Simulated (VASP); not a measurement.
# LuSi2Rh2 (I4/mmm) in VASP: a series of runs, part 2 of 2

VASP 6.6.1.

**4. Electric field gradients, PBEsol**

INCAR

```
SYSTEM = LuSi2Rh2
ALGO = Normal ; EDIFF = 1E-8
ENCUT = 520 ; GGA = PS
ISIF = 2 ; ISMEAR = -1
LASPH = .True. ; LCHARG = .False.
LEFG = .True. ; LREAL = .False.
LWAVE = .False. ; NBANDS = 40
NELM = 100 ; PREC = Accurate
SIGMA = 0.08
```

KPOINTS

```
k-points
0
Gamma
  11 11 11
  0 0 0
```

POSCAR

```
LuSi2Rh2
1.0
   -2.0026521756      2.0026521756      4.9253497503
    2.0026521756     -2.0026521756      4.9253497503
    2.0026521756      2.0026521756     -4.9253497503
Lu Si Rh
1 2 2
Direct
    0.0000000000      0.0000000000      0.0000000000
    0.6203841600      0.6203841600      0.0000000000
    0.3796158400      0.3796158400      0.0000000000
    0.7500000000      0.2500000000      0.5000000000
    0.2500000000      0.7500000000      0.5000000000
```

Potentials or basis: VASP PAW PBE potentials, release 64 (Lu, Si, Rh_pv).

On the command line:

```bash
> cat potpaw_PBE.64/Lu/POTCAR potpaw_PBE.64/Si/POTCAR potpaw_PBE.64/Rh_pv/POTCAR > POTCAR
> mpirun -np 1 vasp_std > vasp.out
```

OUTCAR:

```text
SYSTEM = LuSi2Rh2
   EDIFF = 1E-8
   ENCUT = 520
   GGA = PS
   ISIF = 2
   ISMEAR = -1
   LASPH = .True.
   LREAL = .False.
   NELM = 100
   PREC = Accurate

 ion  position               nearest neighbor table
   1  0.000  0.000  0.000-   2 3.07   2 3.07   2 3.07   3 3.07   2 3.07   3 3.07   3 3.07   3 3.07
                             5 3.17   5 3.17   4 3.17   4 3.17   4 3.17   5 3.17   5 3.17   4 3.17
   2  0.620  0.620  0.000-   3 2.37   4 2.38   5 2.38   4 2.38   5 2.38   1 3.07   1 3.07   1 3.07
                             1 3.07
   3  0.380  0.380  0.000-   2 2.37   4 2.38   5 2.38   5 2.38   4 2.38   1 3.07   1 3.07   1 3.07
                             1 3.07
   4  0.750  0.250  0.500-   3 2.38   2 2.38   3 2.38   2 2.38   5 2.83   5 2.83   5 2.83   5 2.83
                             1 3.17   1 3.17   1 3.17   1 3.17
   5  0.250  0.750  0.500-   3 2.38   2 2.38   3 2.38   2 2.38   4 2.83   4 2.83   4 2.83   4 2.83
                             1 3.17   1 3.17   1 3.17   1 3.17

  LATTYP: Found a body centered tetragonal cell.
 ALAT       =     4.0053043512
 C/A-ratio  =     2.4594134769

  Lattice vectors:

 A1 = (  -2.0026521756,   2.0026521756,   4.9253497503)
 A2 = (   2.0026521756,  -2.0026521756,   4.9253497503)
 A3 = (   2.0026521756,   2.0026521756,  -4.9253497503)

Analysis of symmetry for initial positions (statically):
=====================================================================
 Subroutine PRICEL returns:
 Original cell was already a primitive cell.

 Routine SETGRP: Setting up the symmetry group for a
 body centered tetragonal supercell.

 Subroutine GETGRP returns: Found 16 space group operations
 (whereof 16 operations were pure point group operations)
 out of a pool of 16 trial point group operations.
[... 1214 lines left out ...]
  -------------------------------------------------------------------------------------
  Total       -1.0856841     -1.0856841     -0.8114465      0.0000000      0.0000000      0.0000000
  in kB      -22.0143544    -22.0143544    -16.4536531      0.0000000      0.0000000      0.0000000
  external PRESSURE =     -20.1607873 kB  Pullay stress =       0.0000000 kB

 VOLUME and BASIS-vectors are now :
 -----------------------------------------------------------------------------
  energy-cutoff  :      520.00
  volume of cell :       79.01
      direct lattice vectors                 reciprocal lattice vectors
    -2.002652176  2.002652176  4.925349750     0.000000000  0.249668917  0.101515633
     2.002652176 -2.002652176  4.925349750     0.249668917  0.000000000  0.101515633
     2.002652176  2.002652176 -4.925349750     0.249668917  0.249668917  0.000000000

 POSITION                                       TOTAL-FORCE (eV/Angst)
 -----------------------------------------------------------------------------------
      0.00000      0.00000      0.00000         0.000000      0.000000      0.000000
      0.00000      0.00000      6.11122        -0.000000     -0.000000      0.062809
      0.00000      0.00000      3.73948         0.000000      0.000000     -0.062809
     -0.00000      2.00265      2.46267         0.000000      0.000000     -0.000000
      2.00265     -0.00000      2.46267         0.000000      0.000000      0.000000
 -----------------------------------------------------------------------------------
    total drift:                               -0.000000     -0.000000      0.000000

  FREE ENERGIE OF THE ION-ELECTRON SYSTEM (eV)
  ---------------------------------------------------
  free  energy   TOTEN  =       -38.3879726564 eV

  energy  without entropy=      -38.3437932342  energy(sigma->0) =      -38.36588295

 Electric field gradients (V/A^2)
---------------------------------------------------------------------
 ion       V_xx      V_yy      V_zz      V_xy      V_xz      V_yz
---------------------------------------------------------------------
   1      47.542    47.542   -95.084     0.004     0.001     0.001
   2      -0.035    -0.035     0.069     0.000     0.000     0.000
   3      -0.035    -0.035     0.069     0.000     0.000     0.000
   4      -3.501    -3.501     7.002    -0.002    -0.001    -0.001
   5      -3.501    -3.501     7.002    -0.002    -0.001    -0.001
---------------------------------------------------------------------

 Electric field gradients after diagonalization (V/A^2)
 (convention: |V_zz| > |V_xx| > |V_yy|)
----------------------------------------------------------------------
 ion       V_xx      V_yy      V_zz     asymmetry (V_yy - V_xx)/ V_zz
----------------------------------------------------------------------
   1      47.546    47.538   -95.084       0.000
   2      -0.035    -0.034     0.069       0.005
   3      -0.035    -0.034     0.069       0.005
   4      -3.504    -3.499     7.002       0.001
   5      -3.504    -3.499     7.002       0.001
----------------------------------------------------------------------

           NMR quadrupolar parameters

 Cq : quadrupolar parameter    Cq=e*Q*V_zz/h
 eta: asymmetry parameters     (V_yy - V_xx)/ V_zz
 Q  : nuclear electric quadrupole moment in mb (millibarn)
----------------------------------------------------------------------
 ion       Cq(MHz)       eta       Q (mb)
----------------------------------------------------------------------
   1      -0.230       0.000       1.000
   2       0.000       0.005       1.000
   3       0.000       0.005       1.000
   4       0.017       0.001       1.000
   5       0.017       0.001       1.000
----------------------------------------------------------------------
```

OSZICAR:

```text
N       E                     dE             d eps       ncg     rms          rms(c)
DAV:   1     0.532959166952E+03    0.53296E+03   -0.30752E+04 15728   0.439E+03
DAV:   2     0.104826319114E+02   -0.52248E+03   -0.49530E+03 12536   0.781E+02
DAV:   3    -0.373928879588E+02   -0.47876E+02   -0.45328E+02 11064   0.142E+02
DAV:   4    -0.402164610116E+02   -0.28236E+01   -0.27910E+01 14960   0.326E+01
DAV:   5    -0.403455052327E+02   -0.12904E+00   -0.12892E+00 13624   0.528E+00    0.190E+01
DAV:   6    -0.390628047980E+02    0.12827E+01   -0.11732E+01 13224   0.263E+01    0.651E+00
DAV:   7    -0.384886499899E+02    0.57415E+00   -0.29570E+00 15336   0.340E+01    0.472E+00
DAV:   8    -0.383988429680E+02    0.89807E-01   -0.44326E-01 14560   0.581E+00    0.142E+00
DAV:   9    -0.383886077081E+02    0.10235E-01   -0.48015E-02 15992   0.185E+00    0.291E-01
DAV:  10    -0.383885465106E+02    0.61197E-04   -0.11109E-02 13168   0.798E-01    0.229E-01
DAV:  11    -0.383880076032E+02    0.53891E-03   -0.15476E-03 15120   0.329E-01    0.861E-02
DAV:  12    -0.383879748012E+02    0.32802E-04   -0.27721E-04 14136   0.107E-01    0.274E-02
DAV:  13    -0.383879735398E+02    0.12613E-05   -0.16323E-05 15472   0.417E-02    0.755E-03
DAV:  14    -0.383879727888E+02    0.75106E-06   -0.24863E-06 15288   0.264E-02    0.241E-03
DAV:  15    -0.383879726618E+02    0.12698E-06   -0.35564E-07 15088   0.752E-03    0.603E-04
DAV:  16    -0.383879726564E+02    0.53569E-08   -0.45178E-08 12600   0.175E-03
   1 F= -.38387973E+02 E0= -.38365883E+02  d E =-.441794E-01
```

Run time: 12 min. Hardware: 1 thread of Intel Xeon Platinum 8488C (Sapphire Rapids), shared host; peak memory 0.54 GiB.

Results:

```yaml
Free_energy: -38.3880 eV
Pressure: -2.0 GPa
Largest_force: 0.063 eV/Å
```

Forces in eV/Å, atoms in the order of the input:
```
Lu   0.000  0.000  0.000
Si   0.000  0.000  0.063
Si   0.000  0.000 -0.063
Rh   0.000  0.000  0.000
Rh   0.000  0.000  0.000
```

Stress tensor (GPa, compression positive):
```
-2.20  0.00  0.00
 0.00 -2.20  0.00
 0.00  0.00 -1.65
```

Electric field gradients, principal values (V/Å²):
```csv
atom,least,middle,greatest (by size)
1 Lu,47.538,47.546,-95.084
2 Si,-0.034,-0.035,0.069
3 Si,-0.034,-0.035,0.069
4 Rh,-3.499,-3.504,7.002
5 Rh,-3.499,-3.504,7.002
```

Caveat: without QUAD_EFG the Cq values of the log hold for a quadrupole moment of 1 mb, not for the nuclei; the PAW data sets were made with another functional, which shifts forces and pressure a little.
